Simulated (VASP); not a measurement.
# KP2Ru2 (I4/mmm) in VASP: single point with PBEsol

Aim: the single point of KP2Ru2 with PBEsol.

Everything below comes from runs of VASP 6.6.1. Logs are shortened: lines on timing, memory, paths and dates and some standing lists are left out, and cuts for length are marked.

## Step 1: The crystal as given

Symmetry: I4/mmm, No. 139, tetragonal system. Conventional cell: a = 4.023 Å, b = 4.023 Å, c = 12.494 Å, α = 90.00°, β = 90.00°, γ = 90.00°. K (site symmetry 4/mmm) is surrounded by 8 P at 3.49 Å and 8 Ru at 3.72 Å. P (site symmetry 4mm) has 4 Ru at 2.30 Å as nearest neighbours. Ru (site symmetry -4m2) is surrounded by 4 P at 2.30 Å.

The cell is a database's computed one.

## Step 2: Single point, PBEsol

INCAR reads:

```
SYSTEM = KP2Ru2
PREC = Accurate ; ENCUT = 520
EDIFF = 1E-6 ; ISMEAR = 0
SIGMA = 0.1 ; LREAL = .False.
LASPH = .True. ; NELM = 100
ALGO = Fast ; ISIF = 2
LWAVE = .False. ; LCHARG = .False.
GGA = PS ; NBANDS = 32
```

KPOINTS reads:

```
regular mesh
0
Gamma
  6 6 6
  0 0 0
```

POSCAR reads:

```
KP2Ru2
1.0
   -2.0115419200      2.0115419200      6.2467772800
    2.0115419200     -2.0115419200      6.2467772800
    2.0115419200      2.0115419200     -6.2467772800
K P Ru
1 2 2
Direct
    0.0000000000      0.0000000000      0.0000000000
    0.3387220400      0.3387220400      0.0000000000
    0.6612779600      0.6612779600      0.0000000000
    0.7500000000      0.2500000000      0.5000000000
    0.2500000000      0.7500000000      0.5000000000
```

Potentials or basis: VASP PAW PBE potentials, release 64 (K_sv, P, Ru_pv).

Run with:

```sh
$ cat potpaw_PBE.64/K_sv/POTCAR potpaw_PBE.64/P/POTCAR potpaw_PBE.64/Ru_pv/POTCAR > POTCAR
$ mpirun -np 1 vasp_std > vasp.out
```

OUTCAR:

```text
SYSTEM = KP2Ru2
   PREC = Accurate
   ENCUT = 520
   EDIFF = 1E-6
   ISMEAR = 0
   LREAL = .False.
   LASPH = .True.
   NELM = 100
   ISIF = 2
   GGA = PS

 ion  position               nearest neighbor table
   1  0.000  0.000  0.000-
   2  0.339  0.339  0.000-   4 2.30   5 2.30   5 2.30   4 2.30
   3  0.661  0.661  0.000-   5 2.30   4 2.30   4 2.30   5 2.30
   4  0.750  0.250  0.500-   2 2.30   3 2.30   2 2.30   3 2.30   5 2.84   5 2.84   5 2.84   5 2.84

   5  0.250  0.750  0.500-   2 2.30   3 2.30   2 2.30   3 2.30   4 2.84   4 2.84   4 2.84   4 2.84

  LATTYP: Found a body centered tetragonal cell.
 ALAT       =     4.0230838400
 C/A-ratio  =     3.1054671135

  Lattice vectors:

 A1 = (  -2.0115419200,   2.0115419200,   6.2467772800)
 A2 = (   2.0115419200,  -2.0115419200,   6.2467772800)
 A3 = (   2.0115419200,   2.0115419200,  -6.2467772800)

Analysis of symmetry for initial positions (statically):
=====================================================================
 Subroutine PRICEL returns:
 Original cell was already a primitive cell.

 Routine SETGRP: Setting up the symmetry group for a
 body centered tetragonal supercell.

 Subroutine GETGRP returns: Found 16 space group operations
 (whereof 16 operations were pure point group operations)
 out of a pool of 16 trial point group operations.

The static configuration has the point symmetry D_4h.

Analysis of symmetry for dynamics (positions and initial velocities):
=====================================================================
 Subroutine PRICEL returns:
 Original cell was already a primitive cell.

 Routine SETGRP: Setting up the symmetry group for a
 body centered tetragonal supercell.

 Subroutine GETGRP returns: Found 16 space group operations
 (whereof 16 operations were pure point group operations)
 out of a pool of 16 trial point group operations.

The dynamic configuration has the point symmetry D_4h.

 Subroutine INISYM returns: Found 16 space group operations
 (whereof 16 operations are pure point group operations),
 and found     1 'primitive' translations

----------------------------------------------------------------------------------------

                                     Primitive cell

  volume of cell :     101.1054

  direct lattice vectors                    reciprocal lattice vectors
    -2.011541920  2.011541920  6.246777280     0.000000000  0.248565538  0.080041272
     2.011541920 -2.011541920  6.246777280     0.248565538  0.000000000  0.080041272
     2.011541920  2.011541920 -6.246777280     0.248565538  0.248565538  0.000000000

  length of vectors
     6.864024197  6.864024197  6.864024197     0.261134892  0.261134892  0.351524755

  position of ions in fractional coordinates (direct lattice)
     0.000000000  0.000000000  0.000000000
     0.338722040  0.338722040  0.000000000
     0.661277960  0.661277960  0.000000000
     0.750000000  0.250000000  0.500000000
     0.250000000  0.750000000  0.500000000

  ion indices of the primitive-cell ions
   primitive index   ion index
                 1           1
                 2           2
                 3           3
                 4           4
                 5           5

----------------------------------------------------------------------------------------

 KPOINTS: regular mesh

Automatic generation of k-mesh.
 Grid dimensions read from file:
 generate k-points for:    6    6    6

 Generating k-lattice:

  Cartesian coordinates                     Fractional coordinates (reciprocal lattice)
     0.000000000  0.041427590  0.013340212     0.166666667  0.000000000 -0.000000000
     0.041427590  0.000000000  0.013340212     0.000000000  0.166666667 -0.000000000
     0.041427590  0.041427590  0.000000000     0.000000000  0.000000000  0.166666667

  Length of vectors
     0.043522482  0.043522482  0.058587459

  Shift w.r.t. Gamma in fractional coordinates (k-lattice)
     0.000000000  0.000000000  0.000000000

 Subroutine IBZKPT returns following result:
 ===========================================

 Found     30 irreducible k-points:

 Following reciprocal coordinates:
            Coordinates               Weight
  0.000000  0.000000  0.000000      1.000000
  0.166667  0.000000 -0.000000      8.000000
  0.333333  0.000000 -0.000000      8.000000
  0.500000  0.000000  0.000000      4.000000
  0.166667  0.166667  0.000000      8.000000
  0.333333  0.166667 -0.000000     16.000000
[... 16 lines left out ...]
 -0.333333 -0.333333  0.166667      8.000000
 -0.166667 -0.333333  0.166667      8.000000
 [... further k-points ...]
   k-points           NKPTS =     30   k-points in BZ     NKDIM =     30   number of bands    NBANDS=     32
   number of dos      NEDOS =    301   number of ions     NIONS =      5
   total plane-waves  NPLWV = 157464
   dimension x,y,z NGX =    54 NGY =   54 NGZ =   54
   dimension x,y,z NGXF=   108 NGYF=  108 NGZF=  108
   ions per type =               1   2   2
   NGX,Y,Z   is equivalent  to a cutoff of  13.08, 13.08, 13.08 a.u.
   NGXF,Y,Z  is equivalent  to a cutoff of  26.16, 26.16, 26.16 a.u.
 SYSTEM =  KP2Ru2
   PREC   = accura    normal or accurate (medium, high low for compatibility)
   ISTART =      0    job   : 0-new  1-cont  2-samecut
   ICHARG =      2    charge: 1-file 2-atom 10-const
   ISPIN  =      1    spin polarized calculation?
   LNONCOLLINEAR =      F non collinear calculations
   LSORBIT =      F    spin-orbit coupling
   LASPH  =      T    aspherical Exc in radial PAW
   ENCUT  =  520.0 eV  38.22 Ry    6.18 a.u.  12.76 12.76 12.76*2*pi/ulx,y,z
   NELM   =    100;   NELMIN=  2; NELMDL= -5     # of ELM steps
   EDIFF  = 0.1E-05   stopping-criterion for ELM
   LREAL  =      F    real-space projection
   EDIFFG = 0.1E-04   stopping-criterion for IOM
   NSW    =      0    number of steps for IOM
   IBRION =     -1    ionic relax: 0-MD 1-quasi-New 2-CG
   NFREE  =      0    steps in history (QN), initial steepest desc. (CG)
   ISIF   =      2    stress and relaxation
   ISYM   =      2    0-nonsym 1-usesym 2-fastsym
   POTIM  = 0.5000    time-step for ionic-motion
   TEBEG  =    0.0;   TEEND  =   0.0 temperature during run
   PSTRESS=    0.0 pullay stress
   NELECT =      47.0000    total number of electrons
   NUPDOWN=      -1.0000    fix difference up-down
   EMIN   =  10.00;   EMAX   =-10.00  energy-range for DOS
   EFERMI =   0.00;   METHOD = LEGACY
   ISMEAR =     0;   SIGMA  =   0.10  broadening in eV -4-tet -1-fermi 0-gaus
   EFERMI_NEDOS =   21; number of points for ismear=-14 and -15
   IALGO  =     68    algorithm
   IMIX   =      4    mixing-type and parameters
     AMIX     =   0.40;   BMIX     =  1.00
     AMIX_MAG =   1.60;   BMIX_MAG =  1.00
  volume/ion in A,a.u.               =      20.22       136.46
  Fermi-wavevector in a.u.,A,eV,Ry     =   1.268185  2.396523 21.882168  1.608294
  Thomas-Fermi vector in A             =   2.401294
   LORBIT       =      0    0 simple, 1 ext, 2 COOP (PROOUT), +10 PAW based schemes
   GGA     = PS    functional components
   LHFCALC =     F    Hartree Fock is set to
   AEXX    =    0.0000 exact exchange contribution
   IVDW    =     0    specifies the selected vdW correction
   LEPSILON=     F    determine dielectric tensor
   LRPA    =     F    only Hartree local field effects (RPA)
 non-spin polarized calculation
 RMM-DIIS sequential band-by-band and
 Gauss-broadening in eV      SIGMA  =   0.10
  energy-cutoff  :      520.00
  volume of cell :      101.11
 maximum number of plane-waves:      2767
 NGX is ok and might be reduce to    54
   NGX = 25   NGY = 25   NGZ = 25

 number of electron      47.0000002 magnetization

 Free energy of the ion-electron system (eV)
  ---------------------------------------------------
  ext. energy  EPLUGINS =         0.00000000
  ---------------------------------------------------
  free energy    TOTEN  =       -36.08621479 eV

  energy without entropy =      -36.06992800  energy(sigma->0) =      -36.07807140

 E-fermi :   5.5668     XC(G=0): -10.2878

 val. band max:        5.5449341666   @ k =  -0.1667   0.1667   0.0000
 cond. band min:       5.5960289877   @ k =   0.1667   0.0000  -0.0000
 fundamental gap:      0.0510948211
 Fermi energy:         5.5668270007

 k-point     1 :       0.0000    0.0000    0.0000
  band No.  band energies     occupation
      1     -36.9999      2.00000
      2     -36.9999      2.00000
      3     -36.6912      2.00000
      4     -36.6912      2.00000
      5     -36.5894      2.00000
      6     -36.5108      2.00000
[... 24 lines left out ...]
     31      12.0052      0.00000
     32      12.0514      0.00000

 k-point     2 :       0.1667    0.0000   -0.0000
  band No.  band energies     occupation
      1     -36.9820      2.00000
      2     -36.9795      2.00000
      3     -36.7148      2.00000
      4     -36.7122      2.00000
      5     -36.5838      2.00000
      6     -36.5158      2.00000
[... 24 lines left out ...]
     31      11.6891      0.00000
     32      12.0301      0.00000

 k-point     3 :       0.3333    0.0000   -0.0000
  band No.  band energies     occupation
      1     -36.9311      2.00000
      2     -36.9237      2.00000
      3     -36.7770      2.00000
      4     -36.7694      2.00000
      5     -36.5689      2.00000
      6     -36.5296      2.00000
[... 24 lines left out ...]
     31      11.2130      0.00000
     32      11.9333      0.00000

 k-point     4 :       0.5000    0.0000    0.0000
  band No.  band energies     occupation
      1     -36.8569      2.00000
      2     -36.8569      2.00000
      3     -36.8469      2.00000
      4     -36.8469      2.00000
      5     -36.5490      2.00000
      6     -36.5490      2.00000
[... 24 lines left out ...]
     31      11.1243      0.00000
     32      12.3048      0.00000

 k-point     5 :       0.1667    0.1667    0.0000
  band No.  band energies     occupation
      1     -37.0127      2.00000
      2     -36.9156      2.00000
      3     -36.7827      2.00000
      4     -36.6828      2.00000
      5     -36.5790      2.00000
      6     -36.5201      2.00000
[... 584 lines left out ...]
     31      11.6690      0.00000
     32      12.0548      0.00000

 k-point    22 :      -0.1667    0.5000    0.1667
  band No.  band energies     occupation
      1     -36.9311      2.00000
      2     -36.9237      2.00000
      3     -36.7770      2.00000
      4     -36.7694      2.00000
      5     -36.5689      2.00000
      6     -36.5296      2.00000
[... 24 lines left out ...]
     31      11.0153      0.00000
     32      12.2956      0.00000

 k-point    23 :      -0.3333   -0.3333    0.1667
  band No.  band energies     occupation
      1     -37.0127      2.00000
      2     -36.9156      2.00000
      3     -36.7827      2.00000
      4     -36.6828      2.00000
      5     -36.5790      2.00000
      6     -36.5201      2.00000
[... 24 lines left out ...]
     31      11.1999      0.00000
     32      11.9465      0.00000

 k-point    24 :      -0.1667   -0.3333    0.1667
  band No.  band energies     occupation
      1     -36.9820      2.00000
      2     -36.9795      2.00000
      3     -36.7148      2.00000
      4     -36.7123      2.00000
      5     -36.5838      2.00000
      6     -36.5158      2.00000
[... 24 lines left out ...]
     31      11.4383      0.00000
     32      11.7594      0.00000

 [... further k-points ...]

------------------------ aborting loop because EDIFF is reached ----------------------------------------

  FORCE on cell =-STRESS in cart. coord.  units (eV):
  Direction    XX          YY          ZZ          XY          YZ          ZX
  --------------------------------------------------------------------------------------
  -------------------------------------------------------------------------------------
  Total       -1.0423717     -1.0423717     -0.7168876      0.0000000      0.0000000      0.0000000
  in kB      -16.5180593    -16.5180593    -11.3602391      0.0000000      0.0000000      0.0000000
  external PRESSURE =     -14.7987859 kB  Pullay stress =       0.0000000 kB

 VOLUME and BASIS-vectors are now :
 -----------------------------------------------------------------------------
  energy-cutoff  :      520.00
  volume of cell :      101.11
      direct lattice vectors                 reciprocal lattice vectors
    -2.011541920  2.011541920  6.246777280     0.000000000  0.248565538  0.080041272
     2.011541920 -2.011541920  6.246777280     0.248565538  0.000000000  0.080041272
     2.011541920  2.011541920 -6.246777280     0.248565538  0.248565538  0.000000000

 POSITION                                       TOTAL-FORCE (eV/Angst)
 -----------------------------------------------------------------------------------
      0.00000      0.00000      0.00000        -0.000000     -0.000000     -0.000000
      0.00000      0.00000      4.23184        -0.000000     -0.000000      0.016317
      0.00000      0.00000      8.26171         0.000000      0.000000     -0.016317
      0.00000      2.01154      3.12339        -0.000000     -0.000000      0.000000
      2.01154      0.00000      3.12339        -0.000000     -0.000000     -0.000000
 -----------------------------------------------------------------------------------
    total drift:                               -0.000000      0.000000      0.000000

  FREE ENERGIE OF THE ION-ELECTRON SYSTEM (eV)
  ---------------------------------------------------
  free  energy   TOTEN  =       -36.0862147878 eV

  energy  without entropy=      -36.0699280046  energy(sigma->0) =      -36.07807140
```

Wall time 5.9 min (1 thread of Intel Xeon Platinum 8375C at 2.90GHz (Ice Lake), shared host); peak memory 0.43 GiB.

What came out:

```yaml
Free_energy: -36.0862 eV
Pressure: -1.5 GPa
Largest_force: 0.016 eV/Å
Band_gap_on_the_k_mesh: none (metal or under the smearing width)
```

Forces in eV/Å, atoms in the order of the input:
```
K    0.000  0.000  0.000
P    0.000  0.000  0.016
P    0.000  0.000 -0.016
Ru   0.000  0.000  0.000
Ru   0.000  0.000  0.000
```

Caveat: the k mesh is coarse (spacing up to 0.37 Å⁻¹), so the values aren't converged; the PAW data sets were made with another functional, which shifts forces and pressure a little.
